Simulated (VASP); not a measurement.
# CsLaCdTe3 (Cmcm) in VASP: single point with r2SCAN

Aim: the single point of CsLaCdTe3 with r2SCAN.

Everything below comes from runs of VASP 6.6.1. Logs are shortened: lines on timing, memory, paths and dates and some standing lists are left out, and cuts for length are marked.

## (1) The cell of the first run

Symmetry: Cmcm, No. 63, orthorhombic system. The conventional cell has a = 4.604 Å, b = 16.693 Å, c = 12.049 Å, α = 90.00°, β = 90.00°, γ = 90.00°. Within 5.6 Å of Cs (site symmetry m2m) lie 9 Te at 3.79 to 5.34 Å and 3 Cd at 4.25 to 4.78 Å and 2 Cs at 4.60 Å and 6 La at 5.20 to 5.59 Å. Within 4.2 Å of La (site symmetry 2/m) lie 6 Te at 3.21 to 3.23 Å and 4 Cd at 3.85 Å. Within 3.7 Å of Cd (site symmetry m2m) lie 4 Te at 2.80 to 2.90 Å. Within 3.8 Å of Te (site symmetry m2m) lie 2 Cd at 2.90 Å and 2 La at 3.21 Å and 2 Cs at 3.79 Å. Within 3.7 Å of Te (site symmetry m) lie 1 Cd at 2.80 Å and 2 La at 3.23 Å.

## (2) Single point, r2SCAN

File POSCAR:

```
CsLaCdTe3
1.0
    2.3019077700     -8.3464906200      0.0000000000
    2.3019077700      8.3464906200      0.0000000000
    0.0000000000      0.0000000000     12.0490598000
Cs La Cd Te
2 2 2 6
Direct
    0.2538136342      0.7461863658      0.2500000000
    0.7461863658      0.2538136342      0.7500000000
    0.0000000000      0.0000000000      0.5000000000
    0.0000000000      0.0000000000      0.0000000000
    0.5399586807      0.4600413193      0.2500000000
    0.4600413193      0.5399586807      0.7500000000
    0.9341861181      0.0658138819      0.2500000000
    0.0658138819      0.9341861181      0.7500000000
    0.6300160391      0.3699839609      0.4460569602
    0.3699839609      0.6300160391      0.9460569602
    0.3699839609      0.6300160391      0.5539430398
    0.6300160391      0.3699839609      0.0539430398
```

File INCAR.step1:

```
SYSTEM = CsLaCdTe3
ALGO = Normal
EDIFF = 1E-5
ENCUT = 550
GGA = PE
GGA_COMPAT = .False.
ISMEAR = -1
KPAR = 4
LASPH = .True.
LCHARG = .False.
LMAXMIX = 6
LREAL = .False.
LWAVE = .True.
NBANDS = 62
NELM = 200
PREC = Accurate
SIGMA = 0.02
```

File INCAR.step2:

```
SYSTEM = CsLaCdTe3
ALGO = Normal
EDIFF = 1E-6
ENCUT = 550
GGA_COMPAT = .False.
ISIF = 2
ISMEAR = -1
ISTART = 1
KPAR = 4
LASPH = .True.
LCHARG = .True.
LMAXMIX = 6
LMIXTAU = .True.
LREAL = .False.
LVHAR = .True.
LWAVE = .False.
METAGGA = R2SCAN
NBANDS = 62
NELM = 200
PREC = Accurate
SIGMA = 0.02
```

File KPOINTS:

```
k-points
0
Gamma
  6 6 4
  0 0 0
```

Potentials or basis: VASP PAW PBE potentials, release 64 (Cs_sv, La, Cd, Te).

On the command line:

```
cat potpaw_PBE.64/Cs_sv/POTCAR potpaw_PBE.64/La/POTCAR potpaw_PBE.64/Cd/POTCAR potpaw_PBE.64/Te/POTCAR > POTCAR
cp INCAR.step1 INCAR
mpirun -np 4 vasp_std > vasp.out
cp INCAR.step2 INCAR
mpirun -np 4 vasp_std > vasp.out
```

OUTCAR:

```text
SYSTEM = CsLaCdTe3
   EDIFF = 1E-6
   ENCUT = 550
   ISIF = 2
   ISMEAR = -1
   ISTART = 1
   LASPH = .True.
   LREAL = .False.
   METAGGA = R2SCAN
   NELM = 200
   PREC = Accurate

 ion  position               nearest neighbor table
   1  0.254  0.746  0.250-
   2  0.746  0.254  0.750-
   3  0.000  0.000  0.500-   7 3.21   8 3.21   9 3.23   9 3.23  11 3.23  11 3.23
   4  0.000  0.000  0.000-   7 3.21   8 3.21  12 3.23  12 3.23  10 3.23  10 3.23
   5  0.540  0.460  0.250-   9 2.80  12 2.80   7 2.90   7 2.90
   6  0.460  0.540  0.750-  10 2.80  11 2.80   8 2.90   8 2.90
   7  0.934  0.066  0.250-   5 2.90   5 2.90   4 3.21   3 3.21
   8  0.066  0.934  0.750-   6 2.90   6 2.90   4 3.21   3 3.21
   9  0.630  0.370  0.446-   5 2.80   3 3.23   3 3.23
  10  0.370  0.630  0.946-   6 2.80   4 3.23   4 3.23
  11  0.370  0.630  0.554-   6 2.80   3 3.23   3 3.23
  12  0.630  0.370  0.054-   5 2.80   4 3.23   4 3.23

  LATTYP: Found a base centered orthorhombic cell.
 ALAT       =     4.6038155400
 B/A-ratio  =     3.6259014061
 C/A-ratio  =     2.6171899580

  Lattice vectors:

 A1 = (   2.3019077700,  -8.3464906200,   0.0000000000)
 A2 = (   2.3019077700,   8.3464906200,   0.0000000000)
 A3 = (   0.0000000000,   0.0000000000,  12.0490598000)

Analysis of symmetry for initial positions (statically):
=====================================================================
 Subroutine PRICEL returns:
 Original cell was already a primitive cell.

 Routine SETGRP: Setting up the symmetry group for a
 base centered orthorhombic supercell.

 Subroutine GETGRP returns: Found  8 space group operations
 (whereof  4 operations were pure point group operations)
 out of a pool of  8 trial point group operations.

The static configuration has the point symmetry C_2h.
 The point group associated with its full space group is D_2h.

Analysis of symmetry for dynamics (positions and initial velocities):
=====================================================================
 Subroutine PRICEL returns:
 Original cell was already a primitive cell.

 Routine SETGRP: Setting up the symmetry group for a
 base centered orthorhombic supercell.

 Subroutine GETGRP returns: Found  8 space group operations
 (whereof  4 operations were pure point group operations)
 out of a pool of  8 trial point group operations.

The dynamic configuration has the point symmetry C_2h.
 The point group associated with its full space group is D_2h.

 Subroutine INISYM returns: Found  8 space group operations
 (whereof  4 operations are pure point group operations),
 and found     1 'primitive' translations

----------------------------------------------------------------------------------------

                                     Primitive cell

  volume of cell :     462.9936

  direct lattice vectors                    reciprocal lattice vectors
     2.301907770 -8.346490620  0.000000000     0.217211135 -0.059905417  0.000000000
     2.301907770  8.346490620  0.000000000     0.217211135  0.059905417  0.000000000
     0.000000000  0.000000000 12.049059800     0.000000000  0.000000000  0.082994027

  length of vectors
     8.658099390  8.658099390 12.049059800     0.225320519  0.225320519  0.082994027

  position of ions in fractional coordinates (direct lattice)
     0.253813634  0.746186366  0.250000000
     0.746186366  0.253813634  0.750000000
     0.000000000  0.000000000  0.500000000
     0.000000000  0.000000000  0.000000000
     0.539958681  0.460041319  0.250000000
     0.460041319  0.539958681  0.750000000
     0.934186118  0.065813882  0.250000000
     0.065813882  0.934186118  0.750000000
     0.630016039  0.369983961  0.446056960
     0.369983961  0.630016039  0.946056960
     0.369983961  0.630016039  0.553943040
     0.630016039  0.369983961  0.053943040

  ion indices of the primitive-cell ions
   primitive index   ion index
                 1           1
                 2           2
                 3           3
                 4           4
                 5           5
                 6           6
                 7           7
                 8           8
                 9           9
                10          10
                11          11
                12          12

----------------------------------------------------------------------------------------

 KPOINTS: k-points

Automatic generation of k-mesh.
 Grid dimensions read from file:
 generate k-points for:    6    6    4

 Generating k-lattice:

  Cartesian coordinates                     Fractional coordinates (reciprocal lattice)
     0.036201856 -0.009984236  0.000000000     0.166666667  0.000000000  0.000000000
     0.036201856  0.009984236  0.000000000     0.000000000  0.166666667  0.000000000
     0.000000000  0.000000000  0.020748507     0.000000000  0.000000000  0.250000000

  Length of vectors
     0.037553420  0.037553420  0.020748507

  Shift w.r.t. Gamma in fractional coordinates (k-lattice)
     0.000000000  0.000000000  0.000000000

 Subroutine IBZKPT returns following result:
 ===========================================

 Found     39 irreducible k-points:

 Following reciprocal coordinates:
            Coordinates               Weight
  0.000000  0.000000  0.000000      1.000000
  0.166667 -0.000000  0.000000      4.000000
  0.333333 -0.000000  0.000000      4.000000
  0.500000 -0.000000  0.000000      2.000000
  0.166667  0.166667  0.000000      2.000000
  0.333333  0.166667  0.000000      4.000000
[... 16 lines left out ...]
  0.333333  0.333333  0.250000      4.000000
  0.500000  0.333333  0.250000      8.000000
 [... further k-points ...]
   k-points           NKPTS =     39   k-points in BZ     NKDIM =     39   number of bands    NBANDS=     62
   number of dos      NEDOS =    301   number of ions     NIONS =     12
   total plane-waves  NPLWV = 470400
   dimension x,y,z NGX =    70 NGY =   70 NGZ =   96
   dimension x,y,z NGXF=   140 NGYF=  140 NGZF=  192
   ions per type =               2   2   2   6
   NGX,Y,Z   is equivalent  to a cutoff of  13.44, 13.44, 13.25 a.u.
   NGXF,Y,Z  is equivalent  to a cutoff of  26.88, 26.88, 26.49 a.u.
 SYSTEM =  CsLaCdTe3
   PREC   = accura    normal or accurate (medium, high low for compatibility)
   ISTART =      1    job   : 0-new  1-cont  2-samecut
   ICHARG =      0    charge: 1-file 2-atom 10-const
   ISPIN  =      1    spin polarized calculation?
   LNONCOLLINEAR =      F non collinear calculations
   LSORBIT =      F    spin-orbit coupling
   LASPH  =      T    aspherical Exc in radial PAW
   ENCUT  =  550.0 eV  40.42 Ry    6.36 a.u.  16.56 16.56 23.04*2*pi/ulx,y,z
   NELM   =    200;   NELMIN=  2; NELMDL=  0     # of ELM steps
   EDIFF  = 0.1E-05   stopping-criterion for ELM
   LREAL  =      F    real-space projection
   EDIFFG = 0.1E-04   stopping-criterion for IOM
   NSW    =      0    number of steps for IOM
   IBRION =     -1    ionic relax: 0-MD 1-quasi-New 2-CG
   NFREE  =      0    steps in history (QN), initial steepest desc. (CG)
   ISIF   =      2    stress and relaxation
   ISYM   =      2    0-nonsym 1-usesym 2-fastsym
   POTIM  = 0.5000    time-step for ionic-motion
   TEBEG  =    0.0;   TEEND  =   0.0 temperature during run
   PSTRESS=    0.0 pullay stress
   NELECT =     100.0000    total number of electrons
   NUPDOWN=      -1.0000    fix difference up-down
   EMIN   =  10.00;   EMAX   =-10.00  energy-range for DOS
   EFERMI =   0.00;   METHOD = LEGACY
   ISMEAR =    -1;   SIGMA  =   0.02  broadening in eV -4-tet -1-fermi 0-gaus
   EFERMI_NEDOS =   21; number of points for ismear=-14 and -15
   IALGO  =     38    algorithm
   IMIX   =      4    mixing-type and parameters
     AMIX     =   0.40;   BMIX     =  1.00
     AMIX_MAG =   1.60;   BMIX_MAG =  1.00
  volume/ion in A,a.u.               =      38.58       260.37
  Fermi-wavevector in a.u.,A,eV,Ry     =   0.982237  1.856160 13.126771  0.964790
  Thomas-Fermi vector in A             =   2.113305
   LORBIT       =      0    0 simple, 1 ext, 2 COOP (PROOUT), +10 PAW based schemes
   METAGGA = R2SCAN    functional components
   LHFCALC =     F    Hartree Fock is set to
   AEXX    =    0.0000 exact exchange contribution
   IVDW    =     0    specifies the selected vdW correction
   LEPSILON=     F    determine dielectric tensor
   LRPA    =     F    only Hartree local field effects (RPA)
 non-spin polarized calculation
  energy-cutoff  :      550.00
  volume of cell :      462.99
 maximum number of plane-waves:     13596
 NGX is ok and might be reduce to    70
   NGX = 33   NGY = 33   NGZ = 47

 number of electron      99.9999998 magnetization

 Free energy of the ion-electron system (eV)
  ---------------------------------------------------
  ext. energy  EPLUGINS =         0.00000000
  ---------------------------------------------------
  free energy    TOTEN  =      -318.79684552 eV

  energy without entropy =     -318.79684552  energy(sigma->0) =     -318.79684552

 E-fermi :   3.5328     XC(G=0):  -8.9089

 val. band max:        3.0884886029   @ k =   0.0000   0.0000   0.0000
 cond. band min:       5.1438306729   @ k =   0.5000   0.5000   0.0000
 fundamental gap:      2.0553420700
 Fermi energy:         3.5327975843

 k-point     1 :       0.0000    0.0000    0.0000
  band No.  band energies     occupation
      1     -30.2244      2.00000
      2     -30.2241      2.00000
      3     -18.7110      2.00000
      4     -18.7101      2.00000
      5     -13.6899      2.00000
      6     -13.6244      2.00000
[... 54 lines left out ...]
     61       6.1619      0.00000
     62       6.1643      0.00000

 k-point     2 :       0.1667   -0.0000    0.0000
  band No.  band energies     occupation
      1     -30.2227      2.00000
      2     -30.2224      2.00000
      3     -18.7053      2.00000
      4     -18.7046      2.00000
      5     -13.6842      2.00000
      6     -13.6195      2.00000
[... 1429 lines left out ...]
      6     -13.6290      2.00000
[... 54 lines left out ...]
     61       6.1833      0.00000
     62       6.2267      0.00000

 [... further k-points ...]

------------------------ aborting loop because EDIFF is reached ----------------------------------------

  FORCE on cell =-STRESS in cart. coord.  units (eV):
  Direction    XX          YY          ZZ          XY          YZ          ZX
  --------------------------------------------------------------------------------------
  -------------------------------------------------------------------------------------
  Total        4.1032166      2.7841927      4.5622660      0.0000000      0.0000000      0.0000000
  in kB       14.1990746      9.6346267     15.7876033      0.0000000      0.0000000      0.0000000
  external PRESSURE =      13.2071015 kB  Pullay stress =       0.0000000 kB

 VOLUME and BASIS-vectors are now :
 -----------------------------------------------------------------------------
  energy-cutoff  :      550.00
  volume of cell :      462.99
      direct lattice vectors                 reciprocal lattice vectors
     2.301907770 -8.346490620  0.000000000     0.217211135 -0.059905417  0.000000000
     2.301907770  8.346490620  0.000000000     0.217211135  0.059905417  0.000000000
     0.000000000  0.000000000 12.049059800     0.000000000  0.000000000  0.082994027

 POSITION                                       TOTAL-FORCE (eV/Angst)
 -----------------------------------------------------------------------------------
      2.30191      4.10958      3.01226         0.000000      0.002296      0.000000
      2.30191     -4.10958      9.03679         0.000000     -0.002296      0.000000
      0.00000      0.00000      6.02453         0.000000      0.000000      0.000000
      0.00000      0.00000      0.00000         0.000000      0.000000      0.000000
      2.30191     -0.66703      3.01226         0.000000      0.002591     -0.000000
      2.30191      0.66703      9.03679         0.000000     -0.002591      0.000000
      2.30191     -7.24786      3.01226         0.000000      0.006496     -0.000000
      2.30191      7.24786      9.03679         0.000000     -0.006496      0.000000
      2.30191     -2.17036      5.37457         0.000000     -0.003066      0.020880
      2.30191      2.17036     11.39910         0.000000      0.003066      0.020880
      2.30191      2.17036      6.67449         0.000000      0.003066     -0.020880
      2.30191     -2.17036      0.64996         0.000000     -0.003066     -0.020880
 -----------------------------------------------------------------------------------
    total drift:                               -0.000000      0.000000      0.000000

  FREE ENERGIE OF THE ION-ELECTRON SYSTEM (eV)
  ---------------------------------------------------
  free  energy   TOTEN  =      -318.7968455244 eV

  energy  without entropy=     -318.7968455244  energy(sigma->0) =     -318.79684552
```

Wall time 1.9 h (4 MPI ranks of Intel Xeon Platinum 8259CL at 2.50GHz (Skylake/Cascade Lake), shared host); peak memory 1.9 GiB.

Results:

```yaml
Free_energy: -318.7968 eV
Pressure: 1.3 GPa
Largest_force: 0.021 eV/Å
Band_gap_on_the_k_mesh: 2.06 eV (least direct gap 2.09 eV)
```

Forces in eV/Å, atoms in the order of the input:
```
Cs   0.000  0.002  0.000
Cs   0.000 -0.002  0.000
La   0.000  0.000  0.000
La   0.000  0.000  0.000
Cd   0.000  0.003  0.000
Cd   0.000 -0.003  0.000
Te   0.000  0.006  0.000
Te   0.000 -0.006  0.000
Te   0.000 -0.003  0.021
Te   0.000  0.003  0.021
Te   0.000  0.003 -0.021
Te   0.000 -0.003 -0.021
```

Caveat: the PAW data sets were made with another functional, which shifts forces and pressure a little; spin-orbit coupling is left out, which moves the levels of the heavy elements. r2SCAN opens gaps a little over a GGA but as a rule still falls short of measured ones.
